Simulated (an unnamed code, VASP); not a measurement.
# NbC (Niobocarbide) in two plane-wave programs

One calculation is typed for both programs; each brings its own data sets. How far apart do they land? The cell is taken from a series of runs on this material, whose earlier steps may have relaxed, scaled, displaced or heated it; both programs get it as it stands.

Method: plane waves, with VASP 6.6.1 beside it; LDA, in the unnamed code.

### 1. The structure

The structure is cubic, space group Fm-3m (No. 225). The conventional cell has a = 4.449 Å, b = 4.449 Å, c = 4.449 Å, α = 90.00°, β = 90.00°, γ = 90.00°. Nb has 6 C at 2.22 Å nearest. Nearest to C lie 6 Nb at 2.22 Å. Farther neighbours are not listed.

Structure file:

```xyz
2
Lattice="0.0000 2.2245 2.2245 2.2245 0.0000 2.2245 2.2245 2.2245 0.0000" Properties=species:S:1:pos:R:3 pbc="T T T"
Nb    0.0000    0.0000    0.0000
C     2.2245    2.2245    2.2245
```

### 2. VASP: zone-centre phonons, LDA

Second derivatives magnify differences that forces hide, and they need a tight electronic threshold.

Lines of VASP's logs that name or quote its potential files are left out.

The input, INCAR:

```
SYSTEM = NbC
PREC = Accurate
ENCUT = 600
EDIFF = 1E-08
NELM = 120
ISMEAR = 1
SIGMA = 0.2
LREAL = .FALSE.
ALGO = Normal
GGA = CA
NBANDS = 14
LASPH = .TRUE.
LORBIT = 11
LWAVE = .FALSE.
LCHARG = .FALSE.
ISIF = 2
IBRION = 8
GGA_COMPAT = .FALSE.
KPAR = 2
```

The input, POSCAR:

```
NbC
1.0
    0.0000000000      2.2244574914      2.2244574914
    2.2244574914      0.0000000000      2.2244574914
    2.2244574914      2.2244574914      0.0000000000
Nb C
1 1
Direct
    0.0000000000      0.0000000000      0.0000000000
    0.5000000000      0.5000000000      0.5000000000
```

The input, KPOINTS:

```
Automatic mesh
0
Gamma
16 16 16
0 0 0
```

Potentials, in the order of the species: Nb_sv and C (LDA family, release 64).

Started as:

```
$ mpirun -np 2 vasp_std
```

Numbers of over 12 decimals in the logs are rounded to 6 here.

The program printed:

```text
[banner, memory and clock lines left out]
running    2 mpi-ranks, on    1 nodes
 distrk:  each k-point on    1 cores,    2 groups
 distr:  one band on    1 cores,    1 groups

 POSCAR found type information on POSCAR NbC
 POSCAR found :  2 types and       2 ions
 LDA part: xc-table for (Slater(with rela. corr.)+CA(PZ))
 , standard interpolation
 POSCAR, INCAR and KPOINTS ok, starting setup
 FFT: planning ... GRIDC
 FFT: planning ... GRID_SOFT
 FFT: planning ... GRID
 WAVECAR not read
 entering main loop
       N       E                     dE             d eps       ncg     rms          rms(c)
DAV:   1     0.163998992480E+03    0.16400E+03   -0.96170E+03  4076   0.137E+03
DAV:   2    -0.167208848793E+02   -0.18072E+03   -0.17118E+03  4634   0.473E+02
DAV:   3    -0.257822870929E+02   -0.90614E+01   -0.85989E+01  5870   0.916E+01
DAV:   4    -0.263992159934E+02   -0.61693E+00   -0.61555E+00  5950   0.225E+01
DAV:   5    -0.264167608877E+02   -0.17545E-01   -0.17536E-01  6046   0.314E+00    0.132E+01
DAV:   6    -0.227917546047E+02    0.36250E+01   -0.10020E+01  6512   0.347E+01    0.367E+00
DAV:   7    -0.226590742857E+02    0.13268E+00   -0.62103E-01  5972   0.919E+00    0.255E+00
DAV:   8    -0.226550161842E+02    0.40581E-02   -0.20261E-01  6518   0.426E+00    0.175E+00
DAV:   9    -0.226400057325E+02    0.15010E-01   -0.47747E-02  6044   0.200E+00    0.321E-01
DAV:  10    -0.226401125123E+02   -0.10678E-03   -0.10484E-03  4904   0.370E-01    0.422E-02
DAV:  11    -0.226400997680E+02    0.12744E-04   -0.97164E-05  6724   0.988E-02    0.157E-02
DAV:  12    -0.226400993296E+02    0.43847E-06   -0.42290E-06  5176   0.197E-02    0.560E-03
DAV:  13    -0.226400990644E+02    0.26517E-06   -0.10049E-06  6390   0.131E-02    0.217E-03
DAV:  14    -0.226400990610E+02    0.33822E-08   -0.19447E-08  4516   0.161E-03
   1 F= -.22640099E+02 E0= -.22640019E+02  d E =-.240539E-03
 Linear response reoptimize wavefunctions to high precision
DAV:   1    -0.226400990616E+02   -0.58776E-09   -0.92669E-09  5410   0.174E-03
DAV:   2    -0.226400990617E+02   -0.67303E-10   -0.33501E-10  3026   0.215E-04
 Linear response DOF=           2
 Linear response progress:
  Degree of freedom:   1/  2
       N       E                     dE             d eps       ncg     rms          rms(c)
RMM:   1    -0.534935661517E+00   -0.53494E+00    0.41040E+00 10880   0.423E+01
RMM:   2    -0.443585441298E+00    0.91350E-01   -0.52958E-01 15043   0.629E+00    0.186E-01
RMM:   3    -0.445701797086E+00   -0.21164E-02   -0.42426E-02 19100   0.169E+00    0.999E-02
RMM:   4    -0.445901960951E+00   -0.20016E-03   -0.94588E-03 23575   0.623E-01    0.309E-02
RMM:   5    -0.446249589969E+00   -0.34763E-03   -0.13537E-03 24303   0.243E-01    0.204E-02
RMM:   6    -0.446310075713E+00   -0.60486E-04   -0.38315E-04 23838   0.118E-01    0.581E-03
RMM:   7    -0.446191767401E+00    0.11831E-03   -0.16951E-04 25675   0.614E-02    0.465E-03
RMM:   8    -0.446176628686E+00    0.15139E-04   -0.95169E-05 25669   0.340E-02    0.196E-03
RMM:   9    -0.446188973394E+00   -0.12345E-04   -0.54053E-05 25511   0.206E-02    0.615E-04
RMM:  10    -0.446204913847E+00   -0.15940E-04   -0.34273E-05 24025   0.141E-02    0.619E-04
RMM:  11    -0.446201501709E+00    0.34121E-05   -0.21722E-05 25584   0.966E-03    0.229E-04
RMM:  12    -0.446201800966E+00   -0.29926E-06   -0.15005E-05 25494   0.723E-03    0.293E-04
RMM:  13    -0.446207276172E+00   -0.54752E-05   -0.10241E-05 24350   0.557E-03    0.227E-04
RMM:  14    -0.446212998828E+00   -0.57227E-05   -0.63926E-06 21938   0.455E-03    0.305E-05
[...]
RMM:  34    -0.446222052663E+00    0.10132E-08    0.19405E-07 22602   0.166E-04    0.886E-06
RMM:  35    -0.446222059512E+00   -0.68494E-08    0.18256E-07 20949   0.147E-04    0.114E-05
RMM:  36    -0.446222055760E+00    0.37522E-08    0.16172E-07 20343   0.132E-04    0.141E-05
RMM:  37    -0.446222056553E+00   -0.79285E-09    0.18774E-07 18746   0.118E-04    0.161E-05
RMM:  38    -0.446222052295E+00    0.42575E-08    0.14746E-07 20185   0.106E-04    0.183E-05
RMM:  39    -0.446222063800E+00   -0.11504E-07    0.14932E-07 19239   0.961E-05    0.194E-05
RMM:  40    -0.446222063389E+00    0.41098E-09    0.13042E-07 17149   0.870E-05    0.209E-05
RMM:  41    -0.446222079748E+00   -0.16360E-07    0.12727E-07 22803   0.797E-05    0.215E-05
 first order change of Fermi-energy   0.19816E-03
 force on displaced ion       1 direction 1 : -11.402   0.000   0.000
 Linear response progress:
  Degree of freedom:   2/  2
       N       E                     dE             d eps       ncg     rms          rms(c)
RMM:   1    -0.124918448959E+00   -0.12492E+00   -0.24296E-02 23168   0.194E+00
RMM:   2    -0.117560415970E+00    0.73580E-02   -0.37299E-03 17056   0.609E-01    0.146E-01
RMM:   3    -0.118054609702E+00   -0.49419E-03   -0.19571E-03 19589   0.265E-01    0.684E-02
RMM:   4    -0.118968413666E+00   -0.91380E-03   -0.65334E-04 19527   0.153E-01    0.150E-02
RMM:   5    -0.118990029416E+00   -0.21616E-04   -0.16054E-04 22407   0.576E-02    0.611E-03
RMM:   6    -0.119017862944E+00   -0.27834E-04   -0.16317E-05 23466   0.190E-02    0.235E-03
RMM:   7    -0.119006642074E+00    0.11221E-04   -0.31133E-06 24017   0.780E-03    0.395E-04
RMM:   8    -0.119010307650E+00   -0.36656E-05   -0.59314E-07 24698   0.323E-03    0.178E-04
RMM:   9    -0.119009901726E+00    0.40592E-06   -0.12041E-07 24837   0.137E-03    0.626E-05
RMM:  10    -0.119009523973E+00    0.37775E-06   -0.18187E-08 24230   0.591E-04    0.254E-05
RMM:  11    -0.119009643781E+00   -0.11981E-06   -0.63137E-09 25425   0.251E-04    0.123E-05
RMM:  12    -0.119009608926E+00    0.34855E-07   -0.69849E-09 23583   0.122E-04    0.137E-05
RMM:  13    -0.119009647382E+00   -0.38457E-07   -0.65221E-09 24122   0.661E-05    0.197E-06
RMM:  14    -0.119009649349E+00   -0.19670E-08   -0.90819E-09 25538   0.367E-05    0.911E-07
 first order change of Fermi-energy   0.13382E-03
 force on displaced ion       2 direction 1 : -11.395   0.000   0.000
 Linear response finished
```

OUTCAR, selected parts (step 2):

```text
ion  position               nearest neighbor table
   1  0.000  0.000  0.000-   2 2.22   2 2.22   2 2.22   2 2.22   2 2.22   2 2.22
   2  0.500  0.500  0.500-   1 2.22   1 2.22   1 2.22   1 2.22   1 2.22   1 2.22

  LATTYP: Found a face centered cubic cell.
 ALAT       =     4.4489149828

 Subroutine GETGRP returns: Found 48 space group operations
 (whereof 48 operations were pure point group operations)

The static configuration has the point symmetry O_h .

 Found    145 irreducible k-points:

   k-points           NKPTS =    145   k-points in BZ     NKDIM =    145   number of bands    NBANDS=     14

   dimension x,y,z NGX =    28 NGY =   28 NGZ =   28
   dimension x,y,z NGXF=    56 NGYF=   56 NGZF=   56

   ENCUT  =  600.0 eV  44.10 Ry    6.64 a.u.   6.28  6.28  6.28*2*pi/ulx,y,z

   NELECT =      17.0000    total number of electrons

 k-points in reciprocal lattice and weights: Automatic mesh
   0.00000000  0.00000000  0.00000000       0.000
   0.06250000  0.00000000  0.00000000       0.002
   0.12500000  0.00000000  0.00000000       0.002
   0.18750000  0.00000000  0.00000000       0.002
   0.25000000  0.00000000  0.00000000       0.002
   0.31250000  0.00000000  0.00000000       0.002
   0.37500000  0.00000000  0.00000000       0.002
   0.43750000  0.00000000  0.00000000       0.002
   0.50000000  0.00000000  0.00000000       0.001
[...]
-0.31250000  0.50000000  0.18750000       0.003
  -0.25000000  0.50000000  0.25000000       0.001

 average (electrostatic) potential at core
       1 -76.4880       2 -46.4372

  Total       -0.6661622     -0.6661622     -0.6661622      0.0000000      0.0000000      0.0000000
  in kB      -48.4828643    -48.4828643    -48.4828643      0.0000000      0.0000000      0.0000000
  external PRESSURE =     -48.4828643 kB  Pullay stress =       0.0000000 kB

  energy-cutoff  :      600.00
  volume of cell :       22.01
      direct lattice vectors                 reciprocal lattice vectors
     0.000000000  2.224457491  2.224457491    -0.224773906  0.224773906  0.224773906
     2.224457491  0.000000000  2.224457491     0.224773906 -0.224773906  0.224773906
     2.224457491  2.224457491  0.000000000     0.224773906  0.224773906 -0.224773906

 POSITION                                       TOTAL-FORCE (eV/Angst)
 -----------------------------------------------------------------------------------
      0.00000      0.00000      0.00000         0.000000      0.000000      0.000000
      2.22446      2.22446      2.22446        -0.000000     -0.000000     -0.000000
 -----------------------------------------------------------------------------------
    total drift:                               -0.000000      0.000000      0.000000

 Eigenvectors and eigenvalues of the dynamical matrix
 ----------------------------------------------------

   1 f  =   16.182314 THz   101.676480 2PiTHz  539.783906 cm-1    66.924645 meV
             X         Y         Z           dx          dy          dz
      0.000000  0.000000  0.000000    -0.338426    0.000000   -0.000000
      2.224457  2.224457  2.224457     0.940993   -0.000000   -0.000000

   2 f  =   16.182314 THz   101.676480 2PiTHz  539.783906 cm-1    66.924645 meV
             X         Y         Z           dx          dy          dz
      0.000000  0.000000  0.000000     0.000000    0.338426   -0.000000
      2.224457  2.224457  2.224457    -0.000000   -0.940993   -0.000000

   3 f  =   16.182314 THz   101.676480 2PiTHz  539.783906 cm-1    66.924645 meV
             X         Y         Z           dx          dy          dz
      0.000000  0.000000  0.000000     0.000000    0.000000   -0.338426
      2.224457  2.224457  2.224457     0.000000    0.000000    0.940993

   4 f/i=    0.001411 THz     0.008867 2PiTHz    0.047072 cm-1     0.005836 meV
             X         Y         Z           dx          dy          dz
      0.000000  0.000000  0.000000    -0.025938    0.905270    0.255503
      2.224457  2.224457  2.224457    -0.009329    0.325578    0.091891

   5 f/i=    0.001411 THz     0.008867 2PiTHz    0.047072 cm-1     0.005836 meV
             X         Y         Z           dx          dy          dz
      0.000000  0.000000  0.000000     0.090037   -0.252037    0.902130
      2.224457  2.224457  2.224457     0.032382   -0.090645    0.324449

   6 f/i=    0.001411 THz     0.008867 2PiTHz    0.047072 cm-1     0.005836 meV
             X         Y         Z           dx          dy          dz
      0.000000  0.000000  0.000000     0.936316    0.049314   -0.079671
      2.224457  2.224457  2.224457     0.336744    0.017736   -0.028654

 ELASTIC MODULI CONTR FROM IONIC RELAXATION (kBar)
 Direction    XX          YY          ZZ          XY          YZ          ZX
 --------------------------------------------------------------------------------
 XX           0.0000      0.0000      0.0000      0.0000      0.0000      0.0000
 YY           0.0000      0.0000      0.0000      0.0000      0.0000      0.0000
 ZZ           0.0000      0.0000      0.0000      0.0000      0.0000      0.0000
 XY           0.0000      0.0000      0.0000      0.0000      0.0000      0.0000
 YZ           0.0000      0.0000      0.0000      0.0000      0.0000      0.0000
 ZX           0.0000      0.0000      0.0000      0.0000      0.0000      0.0000
 --------------------------------------------------------------------------------
```

This run has no spin polarisation. Its electron count is odd, so without a moment it is a metal by construction.

(Part 1 of 2 ends here.)

[Lines on the potential files, build, host, timing and source positions are cut from VASP's logs without a mark.]

[Logs are printed without paths, hosts, clocks, repeated set-up lines and the standing remarks that a program may print on its own settings, such as how far it seeks lower states.]

[Hosts, paths, dates, database ids (printed as entryN), source tags and the programs' standing remarks are cut or masked in the printed files.]

[VASP runs that did not converge can be left out without a line of their own.]
